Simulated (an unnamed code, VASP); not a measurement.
**Ga8Sb8SO2: VASP beside the unnamed code**

Aim: how closely do two programs agree when they are given the same cell, functional and k mesh? The cell is taken from a series of runs on this material, whose earlier steps may have relaxed or scaled it; both programs get it as it stands.

Main program and level: unnamed code; plane waves, with VASP 6.6.1 beside it; single point at LDA and single point at PBE.

## (1) The starting structure

The cell holds 19 atoms: 8 Sb, 8 Ga, 2 O and 1 S. Its edges and angles: a = 8.652 Å, b = 8.652 Å, c = 22.415 Å, α = 90.0°, β = 90.0°, γ = 120.0°. It derives from GaSb. SO2 (flat) over a top site of the (1 1 1) slab of GaSb, cut from the database cell (so at first; earlier steps may have moved the atoms). Vacuum lies along c.

## (2) the unnamed code: single point, LDA

The unnamed code runs on its default PAW (the set named soft_2) files.

With cell and atoms fixed, the geometry can't cause a difference; cores, projectors, grids and the points listed under the comparison can.

The input, input.yaml:

```yaml
crystal:
  lattice:
    - [8.6521585746, 0.0, 0.0]
    - [-4.3260792873, 7.4929891232, 0.0]
    - [0.0, 0.0, 22.4152861836]
  atoms:
    - { symbol: Sb, position: [0.5, 0.0, 0.34619232] }
    - { symbol: Sb, position: [0.5, 0.5, 0.34619232] }
    - { symbol: Sb, position: [0.0, 0.0, 0.34619232] }
    - { symbol: Sb, position: [0.0, 0.5, 0.34619232] }
    - { symbol: Sb, position: [0.6806538262, 0.8105892547, 0.5257495567] }
    - { symbol: Sb, position: [0.6814327339, 0.3400882302, 0.5237689327] }
    - { symbol: Sb, position: [0.1859441195, 0.8217198442, 0.5008860078] }
    - { symbol: Sb, position: [0.190195601, 0.33038658, 0.5186507868] }
    - { symbol: Ga, position: [0.16666667, 0.83333333, 0.38558764] }
    - { symbol: Ga, position: [0.16666667, 0.33333333, 0.38558764] }
    - { symbol: Ga, position: [0.66666667, 0.83333333, 0.38558764] }
    - { symbol: Ga, position: [0.66666667, 0.33333333, 0.38558764] }
    - { symbol: Ga, position: [0.3362824298, 0.6676617076, 0.5620886183] }
    - { symbol: Ga, position: [0.3331383788, 0.1319469768, 0.5580572887] }
    - { symbol: Ga, position: [0.8893641889, 0.6781939881, 0.5698088338] }
    - { symbol: Ga, position: [0.8459045034, 0.1570544143, 0.5436585918] }
    - { symbol: O, position: [0.2552732945, 0.7166712427, 0.6428972785] }
    - { symbol: O, position: [0.2473624721, 0.0107015447, 0.6402933668] }
    - { symbol: S, position: [0.1403410722, 0.8068837857, 0.6560749541] }
hamiltonian:
  xc: lda
  pseudopotentials: { kind: paw }
kpoints:
  mp_grid: { grid: [2, 2, 1] }
scf:
  occupations: { method: gaussian, width: 0.05 }
  n_extra_bands: 8
efield:
  axis: 3
  dipole_correction: true
  ramp_width: 0.04
output:
  forces: true
  eigenvalues: true
```

On the command line:

```console
$ dft run input.yaml --threads 8 --pin off --max-ram 18432MiB --backend cpu --events-out ev --progress --plain --runs-dir out
```

Numbers of over 12 decimals in the logs are rounded to 6 here.

What it wrote:

```text
scf.n_extra_bands = 8 over 121 filled bands (N_el = 242.0): the run solves 129 bands
Engine: dft, aarch64-unknown-linux-gnu
Pseudopotentials: kind: paw
Pseudopotential: Sb, paw, valence charge 15, recommended cutoff 420 eV (normal), Sb.paw
Pseudopotential: Ga, paw, valence charge 13, recommended cutoff 420 eV (normal), Ga.paw
Pseudopotential: O, paw, valence charge 6, recommended cutoff 420 eV (normal), O.paw
Pseudopotential: S, paw, valence charge 6, recommended cutoff 420 eV (normal), S.paw
Functional definition: SPW92
  exchange = slater_x
  correlation = pw_c
Crystal: 19 atoms, lattice volume = 1453.195 Å³
Basis set: ecut = 420 eV, 28377 PW (Γ)
Bands: 129, of which v1, the nominal top of the filled ones, is band 121 counted from 1 (120 counted from 0)
Symmetry: 1 space group operations
Space group: P1 (ITA 1), of the structure as read, at distance tolerance 1.1e-4 Å
k-points: 4
Non-local potential: Sb, projectors of the file, l = 0: 2, l = 1: 2, l = 2: 2, l = 3: 2
Non-local potential: Ga, projectors of the file, l = 0: 2, l = 1: 2, l = 2: 3, l = 3: 1
Non-local potential: O, projectors of the file, l = 0: 2, l = 1: 2, l = 2: 1
Non-local potential: S, projectors of the file, l = 0: 2, l = 1: 2, l = 2: 2
PAW form: soft (Blöchl's): semilocal exchange-correlation on the pseudo side does not see the compensation charge
PAW frozen core: Sb, regenerated for the run's functional, and the local potential with it (the file was generated under x = pbe(κ = 0.804, μ = 0.219515), c = pbe(β = 0.066725))
PAW frozen core: Ga, regenerated for the run's functional, and the local potential with it (the file was generated under x = pbe(κ = 0.804, μ = 0.219515), c = pbe(β = 0.066725))
PAW frozen core: O, regenerated for the run's functional, and the local potential with it (the file was generated under x = pbe(κ = 0.804, μ = 0.219515), c = pbe(β = 0.066725))
PAW frozen core: S, regenerated for the run's functional, and the local potential with it (the file was generated under x = pbe(κ = 0.804, μ = 0.219515), c = pbe(β = 0.066725))
PAW one-centre angular grid: Sb, 590 points (default); XC on 64 Gauss nodes
PAW one-centre angular grid: Ga, 590 points (default); XC on 64 Gauss nodes
PAW one-centre angular grid: O, 110 points (default); XC on 64 Gauss nodes
PAW one-centre angular grid: S, 110 points (default); XC on 64 Gauss nodes
Initial density: superposition of atomic densities (neutral atoms: chi_scale 0, normalization atom), corrected by the library's trained network
Initial wavefunctions: pseudopotential atomic-orbital guess
Functional: x = slater, c = lda
SCF iter   1: F=—  HF=-82316.124419 eV  |F-HF|=—  |Δ(HF+E_count)|=         —  Δρ=4.09e-3  dr2=1.88e-1  ethr=1.77e-3  p=0.073 e·Å  D=9.03e-3 V/Å  ΔV_dip=-0.20 eV  dr2_dipole=1.31e-3  V_vac-E_F(+/−)=5.32/5.52 eV  ⟨swp⟩=6.8  Hψ=2320  notcnv=0
efield: sawtooth ramp at fractional position 0.9811 (placed from the atoms, in the widest stretch of the axis that holds none; the zero of the levels goes with the place), width 0.0400; the density the first Hamiltonian is built on has a dipole p = 0.073 e·Å; the dipole correction subtracts the counter field D = 9.03e-3 V/Å, which shifts the + side's vacuum level by -0.20 eV against the − side's; the planar-averaged density in the ramp window peaks in size at 4.5e-5 e/Å³
preconditioner: auto → LDOS  [insulator: Δε(μ)=0.068 eV  Ē_g=11.173 eV  σ=0.050 eV  W_gap=0.66  n_scr=212 (ndim 8)  ℏωp=12.2 eV  f_vac=0.607  D(μ)=10.34/eV (n_scr^D=38)  ε∞_Penn≈2.2  β→1.0]
SCF iter   2: F=—  HF=-82316.110921 eV  |F-HF|=—  |Δ(HF+E_count)|=   1.35e-2  Δρ=1.93e-3  dr2=5.52e-2  ethr=7.77e-5  p=0.086 e·Å  D=1.07e-2 V/Å  ΔV_dip=-0.24 eV  dr2_dipole=5.11e-3  V_vac-E_F(+/−)=5.24/5.49 eV  ⟨swp⟩=2.0  Hψ=1153  notcnv=0  defer=11
SCF iter   3: F=—  HF=-82316.097354 eV  |F-HF|=—  |Δ(HF+E_count)|=   1.36e-2  Δρ=7.27e-4  dr2=1.23e-2  ethr=2.28e-5  p=0.086 e·Å  D=1.07e-2 V/Å  ΔV_dip=-0.24 eV  dr2_dipole=1.18e-3  V_vac-E_F(+/−)=5.25/5.48 eV  ⟨swp⟩=2.0  Hψ=1010  notcnv=0  defer=11
SCF iter   4: F=—  HF=-82316.094187 eV  |F-HF|=—  |Δ(HF+E_count)|=   3.17e-3  Δρ=2.90e-4  dr2=4.69e-3  ethr=5.10e-6  p=0.085 e·Å  D=1.05e-2 V/Å  ΔV_dip=-0.24 eV  dr2_dipole=8.26e-4  V_vac-E_F(+/−)=5.25/5.49 eV  ⟨swp⟩=2.0  Hψ=812  notcnv=0  defer=11
SCF iter   5: F=—  HF=-82316.093685 eV  |F-HF|=—  |Δ(HF+E_count)|=   5.02e-4  Δρ=1.51e-4  dr2=1.56e-3  ethr=1.94e-6  p=0.083 e·Å  D=1.04e-2 V/Å  ΔV_dip=-0.23 eV  dr2_dipole=3.00e-4  V_vac-E_F(+/−)=5.26/5.49 eV  ⟨swp⟩=2.0  Hψ=815  notcnv=0  defer=11
SCF iter   6: F=—  HF=-82316.093523 eV  |F-HF|=—  |Δ(HF+E_count)|=   1.62e-4  Δρ=6.57e-5  dr2=2.59e-4  ethr=6.46e-7  p=0.082 e·Å  D=1.03e-2 V/Å  ΔV_dip=-0.23 eV  dr2_dipole=3.16e-5  V_vac-E_F(+/−)=5.27/5.50 eV  ⟨swp⟩=2.0  Hψ=545  notcnv=0  defer=11
[...]
SCF iter   8: F=—  HF=-82316.093657 eV  |F-HF|=—  |Δ(HF+E_count)|=   1.39e-4  Δρ=1.33e-5  dr2=8.88e-6  ethr=2.33e-8  p=0.081 e·Å  D=1.01e-2 V/Å  ΔV_dip=-0.23 eV  dr2_dipole=5.54e-8  V_vac-E_F(+/−)=5.27/5.50 eV  ⟨swp⟩=2.0  Hψ=563  notcnv=0  defer=11
SCF iter   9: F=—  HF=-82316.093656 eV  |F-HF|=—  |Δ(HF+E_count)|=   1.67e-7  Δρ=7.68e-6  dr2=1.41e-6  ethr=3.67e-9  p=0.081 e·Å  D=1.01e-2 V/Å  ΔV_dip=-0.23 eV  dr2_dipole=1.06e-8  V_vac-E_F(+/−)=5.27/5.50 eV  ⟨swp⟩=2.0  Hψ=821  notcnv=0  defer=11
SCF iter  10: F=—  HF=-82316.093656 eV  |F-HF|=—  |Δ(HF+E_count)|=   3.12e-8  Δρ=2.79e-6  dr2=2.69e-7  ethr=5.81e-10  p=0.081 e·Å  D=1.01e-2 V/Å  ΔV_dip=-0.23 eV  dr2_dipole=2.65e-8  V_vac-E_F(+/−)=5.27/5.50 eV  ⟨swp⟩=2.0  Hψ=823  notcnv=0  defer=11
SCF iter  11: F=-82316.093657 eV  HF=-82316.093657 eV  |F-HF|=8.48e-9  |Δ(HF+E_count)|=   2.68e-7  Δρ=9.94e-7  dr2=3.97e-8  ethr=4.13e-11  p=0.081 e·Å  D=1.01e-2 V/Å  ΔV_dip=-0.23 eV  dr2_dipole=2.52e-9  V_vac-E_F(+/−)=5.27/5.50 eV  ⟨swp⟩=10.8  Hψ=2464  notcnv=0
SCF 1 converged in 11 iterations: F = -82316.093657 eV  dr2 = 3.97e-8
  greatest PAW one-centre occupation: 0.998 electrons in one spin orbital (limit 2), on the Sb atom at site 6 (counted from 0), in its partial waves of l = 2
SCF converged after 11 iterations
Free energy (F): -82316.093657 eV
Harris-Foulkes:  -82316.093657 eV  (|F-HF|=8.48e-9)
Internal energy: -82316.073449 eV  (E = F + TS)
E sigma→0 (E₀):  -82316.083553 eV
Entropy (-TS):   -0.020208 eV (-1.064 meV/atom)
Fermi energy:    -1.214692 eV
Dipole field:    D = 0.010136 V/Å  (p = 0.081399 e·Å, saw-weighted, corrected)
Work function:   Φ+ = 5.2686 eV   Φ− = 5.4958 eV
Levels:          The Fermi level and band energies are counted from a zero that moves with the ramp; work functions are not
--- Per-component energies (eV) ---
  E_band       = -4138.323520
  E_kinetic    = 3035.138658
  E_local      = -163565.277247  (includes V_loc(G=0)·N_el)
  E_nonlocal   = 6467.893720
  E_hartree    = 79384.771141
  E_xc         = -1879.837088
  E_vxc        = -1501.987654  (∫ρ·V_xc dr)
  E_paw        = -51573.261892  (= ΣΔE_a)
  E_vpaw       = -7345.619151  (= ΣTr[D̂ρ^β])
  E_aug_tail   = 0.003863  (compensation charges beyond the density's cutoff)
  E_efield     = 0.000413  (sawtooth field / dipole correction)
  E_vefield    = 1.987406  (∫n·V_field dr)
  E_ewald      = 45795.849516
  E_core_change = 18.645468  (= ΣΔE_core)
  E_smearing   = -0.020208  (= −TS)
  E_closure    = 0.000000  (closes the sum)
  Σ components = -82316.093657   (vs F -82316.093657, Δ=0.00e0)
--- Forces (eV/Å), atoms counted from 1 ---
  atom   1  Sb     0.09238847     0.06859241     0.05765418
  atom   2  Sb     0.07716770     0.09934314     0.06949155
  atom   3  Sb     0.01492936     0.08855230    -0.08726002
  atom   4  Sb     0.07524264    -0.05829631    -0.14348741
  atom   5  Sb    -0.02896272     0.10932258    -0.01501425
  atom   6  Sb     0.01920482    -0.07954341     0.01103181
  atom   7  Sb    -0.06823388     0.09895653     0.19544172
  atom   8  Sb    -0.12713721    -0.05282208     0.03635394
  atom   9  Ga    -0.08674605    -0.06101605    -0.03874045
  atom  10  Ga    -0.07839635    -0.11223519     0.61343926
  atom  11  Ga     0.05763347    -0.09984856     0.50763750
  atom  12  Ga     0.02541385    -0.00902763     0.57535150
  atom  13  Ga    -0.20321321     0.06644609     0.05921219
  atom  14  Ga    -0.03155984    -0.21375177     0.12471909
  atom  15  Ga     0.10933066     0.04011704    -0.29890074
  atom  16  Ga     0.02324453     0.05660559    -0.21143733
  atom  17  O     -0.45337658     0.26021003    -0.46252497
  atom  18  O      0.11041897    -0.55689258    -0.35241985
  atom  19  S      0.47262215     0.35531452    -0.64053739
  max |Σ_I F_I| component: 2.92e-5 eV/Å
--- Band table (eV) ---
  k-point 0: bands = [... 117 lower, -1.5585, -1.2441, -1.1502, -0.9034, -0.8462, -0.3565, -0.1105, 0.0534, ... 4 higher]
  k-point 1: bands = [... 117 lower, -1.6628, -1.6587, -1.3783, -1.3266, -1.2522, 0.0889, 0.3620, 0.4679, ... 4 higher]
  k-point 2: bands = [... 117 lower, -1.6831, -1.5579, -1.4116, -1.2645, -1.2058, 0.0270, 0.3820, 0.4852, ... 4 higher]
  k-point 3: bands = [... 117 lower, -1.6705, -1.6185, -1.3709, -1.3235, -1.3031, 0.1217, 0.2667, 0.4313, ... 4 higher]
```

The job ended after 15 s (8 threads of Arm Neoverse N1, shared host; peak memory 3.9 GiB).

(Continued in part 2 of 3.)

[Lines on the potential files, build, host, timing and source positions are cut from VASP's logs without a mark.]

[Logs are printed without paths, hosts, clocks, repeated set-up lines and the standing remarks that a program may print on its own settings, such as how far it seeks lower states.]

[Hosts, paths, dates, database ids (printed as entryN), source tags and the programs' standing remarks are cut or masked in the printed files.]
